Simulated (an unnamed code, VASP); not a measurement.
**MgTe in two plane-wave programs**

One calculation is typed for both programs; each brings its own data sets. How far apart do they land? The cell is taken from a series of runs on this material, whose earlier steps may have relaxed, scaled, displaced or heated it; both programs get it as it stands.

Program: the unnamed code. Level of theory: plane waves, with VASP 6.6.1 beside it; LDA. Results are calculated unless marked as measured.

## 1. The starting structure

The structure is cubic, space group Fm-3m (No. 225). Conventional cell: a = 5.846 Å, b = 5.846 Å, c = 5.846 Å, α = 90.00°, β = 90.00°, γ = 90.00°. Mg has 6 Te at 2.92 Å nearest. Te has 6 Mg at 2.92 Å nearest. Farther neighbours and most contacts between anions are not listed.

## 2. VASP: single point, LDA

With cell and atoms fixed, the geometry can't cause a difference; cores, projectors, grids and the points listed under the comparison can.

Lines of VASP's logs that name or quote its potential files are left out.

File INCAR:

```
ALGO = Normal
EDIFF = 1E-7
ENCUT = 520
GGA = CA
ISIF = 2
ISMEAR = 0
LASPH = True
LCHARG = False
LREAL = False
LWAVE = False
NBANDS = 11
NELM = 100
PREC = Accurate
SIGMA = 0.01
```

File POSCAR:

```
MgTe
1.0
    0.0000000000      2.9229072283      2.9229072283
    2.9229072283      0.0000000000      2.9229072283
    2.9229072283      2.9229072283      0.0000000000
Mg Te
1 1
Direct
    0.0000000000      0.0000000000      0.0000000000
    0.5000000000      0.5000000000      0.5000000000
```

File KPOINTS:

```
k-points
0
Gamma
  10 10 10
```

PAW data sets: Mg and Te (LDA family, release 64).

Command:

```sh
mpirun -np 1 vasp_std > vasp.out
```

Numbers of over 12 decimals in the logs are rounded to 6 here.

Log:

```text
[banner, memory and clock lines left out]
POSCAR found type information on POSCAR MgTe
 POSCAR found :  2 types and       2 ions
 LDA part: xc-table for (Slater(with rela. corr.)+CA(PZ))
 , standard interpolation
 POSCAR, INCAR and KPOINTS ok, starting setup
 FFT: planning ... GRIDC
 FFT: planning ... GRID_SOFT
 FFT: planning ... GRID
 WAVECAR not read
 entering main loop
N       E                     dE             d eps       ncg     rms          rms(c)
DAV:   1     0.209685207830E+02    0.20969E+02   -0.33085E+03  1042   0.574E+02
DAV:   2    -0.617399195253E+01   -0.27143E+02   -0.26050E+02  1266   0.843E+01
DAV:   3    -0.754375960737E+01   -0.13698E+01   -0.13674E+01  1312   0.204E+01
DAV:   4    -0.755694239365E+01   -0.13183E-01   -0.13182E-01  1200   0.242E+00
DAV:   5    -0.755717946104E+01   -0.23707E-03   -0.23707E-03  1234   0.312E-01    0.348E+00
DAV:   6    -0.737771917076E+01    0.17946E+00   -0.25193E-01  1126   0.177E+00    0.229E+00
DAV:   7    -0.733499021473E+01    0.42729E-01   -0.16960E-01  1188   0.148E+00    0.823E-01
DAV:   8    -0.733299255372E+01    0.19977E-02   -0.75170E-03  1124   0.440E-01    0.256E-01
DAV:   9    -0.733293524612E+01    0.57308E-04   -0.37439E-04  1220   0.108E-01    0.752E-02
DAV:  10    -0.733293062254E+01    0.46236E-05   -0.21061E-05  1166   0.234E-02    0.349E-02
DAV:  11    -0.733292971954E+01    0.90300E-06   -0.53601E-06  1171   0.952E-03    0.180E-02
DAV:  12    -0.733292965034E+01    0.69204E-07   -0.16514E-07  1047   0.236E-03
   1 F= -.73329297E+01 E0= -.73329297E+01  d E =-.465259E-19
```

Hardware: 1 MPI rank of an x86-64 processor (model not recorded), shared host.

OUTCAR, selected parts (step 2):

```text
 ion  position               nearest neighbor table
   1  0.000  0.000  0.000-   2 2.92   2 2.92   2 2.92   2 2.92   2 2.92   2 2.92
   2  0.500  0.500  0.500-   1 2.92   1 2.92   1 2.92   1 2.92   1 2.92   1 2.92

----------------------------------------------------------------------------------------

  volume of cell :      49.9431

  direct lattice vectors                    reciprocal lattice vectors
     0.000000000  2.922907228  2.922907228    -0.171062562  0.171062562  0.171062562
     2.922907228  0.000000000  2.922907228     0.171062562 -0.171062562  0.171062562
     2.922907228  2.922907228  0.000000000     0.171062562  0.171062562 -0.171062562

 Following reciprocal coordinates:
            Coordinates               Weight
  0.000000  0.000000  0.000000      1.000000
  0.100000  0.000000  0.000000      8.000000
  0.200000  0.000000  0.000000      8.000000
  0.300000  0.000000  0.000000      8.000000
  0.400000  0.000000  0.000000      8.000000
  0.500000  0.000000  0.000000      4.000000
  0.100000  0.100000  0.000000      6.000000
  0.200000  0.100000  0.000000     24.000000
  0.300000  0.100000  0.000000     24.000000
  0.400000  0.100000  0.000000     24.000000
  0.500000  0.100000  0.000000     24.000000
 -0.400000  0.100000  0.000000     24.000000
 -0.300000  0.100000  0.000000     24.000000
 -0.200000  0.100000  0.000000     24.000000
 -0.100000  0.100000  0.000000     12.000000
  0.200000  0.200000  0.000000      6.000000
  0.300000  0.200000  0.000000     24.000000
  0.400000  0.200000  0.000000     24.000000
  0.500000  0.200000  0.000000     24.000000
 -0.400000  0.200000  0.000000     24.000000
 -0.300000  0.200000  0.000000     24.000000
 -0.200000  0.200000  0.000000     12.000000
  0.300000  0.300000  0.000000      6.000000
  0.400000  0.300000  0.000000     24.000000
 [... further k-points ...]
   k-points           NKPTS =     47   k-points in BZ     NKDIM =     47   number of bands    NBANDS=     11
   number of dos      NEDOS =    301   number of ions     NIONS =      2
   total plane-waves  NPLWV =  32768
[...]
k-point     8 :       0.2000    0.1000    0.0000
  band No.  band energies     occupation
      1      -6.5000      2.00000
      2       2.9417      2.00000
      3       4.3991      2.00000
      4       4.5348      2.00000
      5       8.8291      0.00000
      6      10.0480      0.00000
      7      10.1434      0.00000
      8      11.5309      0.00000
      9      12.0681      0.00000
     10      12.9137      0.00000
     11      13.4171      0.00000

 k-point     9 :       0.3000    0.1000    0.0000
  band No.  band energies     occupation
      1      -6.1650      2.00000
      2       1.6085      2.00000
      3       4.2056      2.00000
      4       4.3278      2.00000
      5       8.6614      0.00000
      6       9.5259      0.00000
      7      10.8493      0.00000
      8      10.9259      0.00000
      9      12.6069      0.00000
     10      13.6054      0.00000
     11      13.8090      0.00000

 k-point    10 :       0.4000    0.1000    0.0000
  band No.  band energies     occupation
      1      -5.7868      2.00000
      2       0.5159      2.00000
      3       4.0551      2.00000
      4       4.1253      2.00000
      5       8.4072      0.00000
      6       9.1940      0.00000
      7      10.1801      0.00000
      8      12.1331      0.00000
      9      12.4139      0.00000
     10      15.0323      0.00000
     11      15.2159      0.00000

 [... further k-points ...]

------------------------ aborting loop because EDIFF is reached ----------------------------------------

  FORCE on cell =-STRESS in cart. coord.  units (eV):
  Direction    XX          YY          ZZ          XY          YZ          ZX
  --------------------------------------------------------------------------------------
  augment   -27.16384   -27.16384   -27.16384    -0.00001    -0.00001    -0.00001
  -------------------------------------------------------------------------------------
  Total       -0.0397851     -0.0397851     -0.0397851      0.0000000      0.0000000      0.0000000
  in kB       -1.2763108     -1.2763108     -1.2763108      0.0000000      0.0000000      0.0000000
  external PRESSURE =      -1.2763108 kB  Pullay stress =       0.0000000 kB

 VOLUME and BASIS-vectors are now :
 -----------------------------------------------------------------------------
  energy-cutoff  :      520.00
  volume of cell :       49.94
      direct lattice vectors                 reciprocal lattice vectors
     0.000000000  2.922907228  2.922907228    -0.171062562  0.171062562  0.171062562
     2.922907228  0.000000000  2.922907228     0.171062562 -0.171062562  0.171062562
     2.922907228  2.922907228  0.000000000     0.171062562  0.171062562 -0.171062562

 POSITION                                       TOTAL-FORCE (eV/Angst)
 -----------------------------------------------------------------------------------
      0.00000      0.00000      0.00000         0.000000      0.000000      0.000000
      2.92291      2.92291      2.92291         0.000000      0.000000      0.000000
 -----------------------------------------------------------------------------------
    total drift:                               -0.000000     -0.000000      0.000000

  FREE ENERGIE OF THE ION-ELECTRON SYSTEM (eV)
  ---------------------------------------------------
  free  energy   TOTEN  =        -7.3329296503 eV

  energy  without entropy=       -7.3329296503  energy(sigma->0) =       -7.33292965

[... 14 further parts left out ...]
```

The run ends at a pressure of -0.13 GPa.

## 3. The unnamed code: single point, LDA

The unnamed code runs on its default PAW (the set named soft_2) files.

The same cell, functional (in two slightly different forms), mesh and smearing now go to the unnamed code, which takes its cutoff from its data sets.

File input.yaml:

```yaml
crystal:
  lattice:
    - [0.0, 2.9229072283, 2.9229072283]
    - [2.9229072283, 0.0, 2.9229072283]
    - [2.9229072283, 2.9229072283, 0.0]
  atoms:
    - { symbol: Mg, position: [0.0, 0.0, 0.0] }
    - { symbol: Te, position: [0.5, 0.5, 0.5] }
kpoints:
  mp_grid: { grid: [10, 10, 10] }
  band_path:
    path:
      - [[0.0, 0.0, 0.0], [0.5, 0.0, 0.5], [0.625, 0.25, 0.625]]
      - [[0.375, 0.375, 0.75], [0.0, 0.0, 0.0], [0.5, 0.5, 0.5], [0.5, 0.25, 0.75], [0.5, 0.0, 0.5]]
    npoints: 8
hamiltonian:
  xc: lda
scf:
  occupations: { method: gaussian, width: 0.01 }
  n_extra_bands: 8
output:
  eigenvalues: true
  boltztrap: { nscf_kmesh: [20, 20, 20] }
checkpoint:
  read: start.run
  write: ck
  compress: false
  write_wavefunctions: false
  write_every: 100000
```

Command:

```sh
dft run input.yaml --threads 2 --pin off --max-ram 5120MiB --backend cpu --events-out ev --progress --plain --runs-dir out
```

Log:

```text
scf.n_extra_bands = 8 over 13 filled bands (N_el = 26.0): the run solves 21 bands
Engine: dft, x86_64-unknown-linux-gnu
Pseudopotentials: kind: paw
Pseudopotential: Mg, paw, valence charge 10, recommended cutoff 420 eV (normal), Mg.paw
Pseudopotential: Te, paw, valence charge 16, recommended cutoff 420 eV (normal), Te.paw
Functional definition: SPW92
  exchange = slater_x
  correlation = pw_c
Crystal: 2 atoms, lattice volume = 49.943 Å³
Basis set: ecut = 420 eV, 941 PW (Γ)
Bands: 21, of which v1, the nominal top of the filled ones, is band 13 counted from 1 (12 counted from 0)
Symmetry: 48 space group operations
Space group: Fm-3m (ITA 225), of the structure as read, at distance tolerance 3.7e-5 Å
k-points: 47 of 1000
Non-local potential: Mg, projectors of the file, l = 0: 3, l = 1: 2, l = 2: 1
Non-local potential: Te, projectors of the file, l = 0: 2, l = 1: 2, l = 2: 2, l = 3: 2
PAW form: soft (Blöchl's): semilocal exchange-correlation on the pseudo side does not see the compensation charge
PAW frozen core: Mg, regenerated for the run's functional, and the local potential with it (the file was generated under x = pbe(κ = 0.804, μ = 0.219515), c = pbe(β = 0.066725))
PAW frozen core: Te, regenerated for the run's functional, and the local potential with it (the file was generated under x = pbe(κ = 0.804, μ = 0.219515), c = pbe(β = 0.066725))
PAW one-centre angular grid: Mg, 110 points (default); XC on 64 Gauss nodes
PAW one-centre angular grid: Te, 590 points (default); XC on 64 Gauss nodes
Initial density: read from a saved state, or passed on in memory by an earlier SCF of this step, an earlier step, the calling program or the single point that the run made first
Initial wavefunctions: pseudopotential atomic-orbital guess
Functional: x = slater, c = lda
iter 1 solved again at ethr=5.94e-7 eV; its pass at ethr=3.10e-3 eV (dr2=1.55e-4 eV) is discarded
SCF iter   1: F=—  HF=-8730.499382 eV  |F-HF|=—  |Δ(HF+E_count)|=         —  Δρ=1.23e-6  dr2=1.12e-9  ethr=5.94e-7  ⟨swp⟩=3.0  Hψ=7751  notcnv=0
eigensolver tolerance schedule: the retry pair's looser diagonalisation over-reported the residual by 138316.90 of it (diagonalisation noise at an unbounded share of the residual, at the tolerance the schedule requests for it); recorded, not acted on — ethr = c·dr2/N_el stays at c = 1.0e-1
preconditioner: auto → none  [insulator: Δε(μ)=0.390 eV  Ē_g=12.457 eV  σ=0.010 eV  W_gap=1.00  n_scr=14 (ndim 8)  ℏωp=14.9 eV  f_vac=0.000  D(μ)=0.00/eV (n_scr^D=0)  ε∞_Penn≈2.4]
SCF iter   2: F=—  HF=-8730.499382 eV  |F-HF|=—  |Δ(HF+E_count)|=   9.75e-7  Δρ=1.16e-6  dr2=1.20e-9  ethr=4.30e-12  ⟨swp⟩=6.6  Hψ=4213  notcnv=0
SCF iter   3: F=-8730.499382 eV  HF=-8730.499382 eV  |F-HF|=2.96e-10  |Δ(HF+E_count)|=  4.89e-10  Δρ=5.76e-7  dr2=2.65e-10  ethr=4.30e-12  ⟨swp⟩=1.0  Hψ=2569  notcnv=0
SCF 1 converged in 3 iterations: F = -8730.499382 eV  dr2 = 2.65e-10
  greatest PAW one-centre occupation: 1.000 electrons in one spin orbital (limit 2), on the Mg atom at site 0 (counted from 0), in its partial waves of l = 0
NSCF: frozen V_eff on 50 k-points
NSCF: frozen V_eff on 256 k-points
SCF converged after 3 iterations
Free energy (F): -8730.499382 eV
Harris-Foulkes:  -8730.499382 eV  (|F-HF|=2.96e-10)
Internal energy: -8730.499382 eV  (E = F + TS)
E sigma→0 (E₀):  -8730.499382 eV
Fermi energy:    8.284292 eV
--- Per-component energies (eV) ---
  E_band       = -589.147891
  E_kinetic    = 259.819609
  E_local      = -2730.614611  (includes V_loc(G=0)·N_el)
  E_nonlocal   = -207.949395
  E_hartree    = 1323.361000
  E_xc         = -153.759366
  E_vxc        = -143.781570  (∫ρ·V_xc dr)
  E_paw        = -4782.437947  (= ΣΔE_a)
  E_vpaw       = -413.344230  (= ΣTr[D̂ρ^β])
  E_aug_tail   = -0.000195  (compensation charges beyond the density's cutoff)
  E_ewald      = -2439.747618
  E_core_change = 0.829141  (= ΣΔE_core)
  E_smearing   = -0.000000  (= −TS)
  E_closure    = 0.000000  (closes the sum)
  Σ components = -8730.499382   (vs F -8730.499382, Δ=0.00e0)
--- Band table (eV; the first three rows and the last of 47) ---
  k-point 0: bands = [... 9 lower, -3.6895, 8.0893, 8.0893, 8.0893, 10.4235, 14.1030, 14.1030, 14.1030, ... 4 higher]
  k-point 1: bands = [... 9 lower, -3.5998, 7.1793, 8.0230, 8.0230, 11.1058, 13.9363, 14.2666, 14.2666, ... 4 higher]
  k-point 2: bands = [... 9 lower, -3.3447, 5.6943, 7.8653, 7.8653, 11.5979, 13.8782, 13.8782, 14.3736, ... 4 higher]
  k-point 46: bands = [... 9 lower, -2.0356, 4.3255, 5.0014, 5.2393, 10.9623, 13.4659, 13.9817, 15.6995, ... 4 higher]
```

The job ended after 3.7 s (2 threads of Intel Xeon Platinum 8375C at 2.90GHz (Ice Lake), shared host; peak memory 0.43 GiB).

In the SCF lines HF is the Harris–Foulkes energy and dr2 the Hartree energy of the density residual, in eV; the loop may stop once dr2 is under the threshold and the program's other checks hold. Hψ counts applications of the Hamiltonian.

## 4. Side by side

Known differences besides the potentials themselves: the two LDA forms differ slightly; the data sets hold 26 valence electrons in the unnamed code (on its default PAW (the set named soft_2) files) and 8 in VASP; the cutoff is 420 eV in the unnamed code and 520 eV in VASP; VASP's log shows a relativistic correction to its local exchange, the unnamed code's none. Total energies have different zeros and are not compared.

The two programs side by side:

```csv
quantity,unnamed code,VASP,difference
gap on the k mesh (eV),0.390,0.372,+0.018
```

A gap on the mesh is an upper bound, since the band edges may lie between its points.

## 5. Summary of results

```
difference in gap on the k mesh (single point, LDA) : 0.018 eV
```

What this shows: The difference in gap on the k mesh is 0.018 eV (single point, LDA), within the 0.08 eV picked in this series as the mark of a large difference. The data sets hold unlike numbers of valence electrons (26 in the unnamed code and 8 in VASP), so part of the differences may come from the potentials. How closely two codes agree says nothing of how well the functional describes the real material.

[Lines on the potential files, build, host, timing and source positions are cut from VASP's logs without a mark.]

[Logs are printed without paths, hosts, clocks, repeated set-up lines and the standing remarks that a program may print on its own settings, such as how far it seeks lower states.]

[Hosts, paths, dates, database ids (printed as entryN), source tags and the programs' standing remarks are cut or masked in the printed files.]

[VASP runs that did not converge can be left out without a line of their own.]
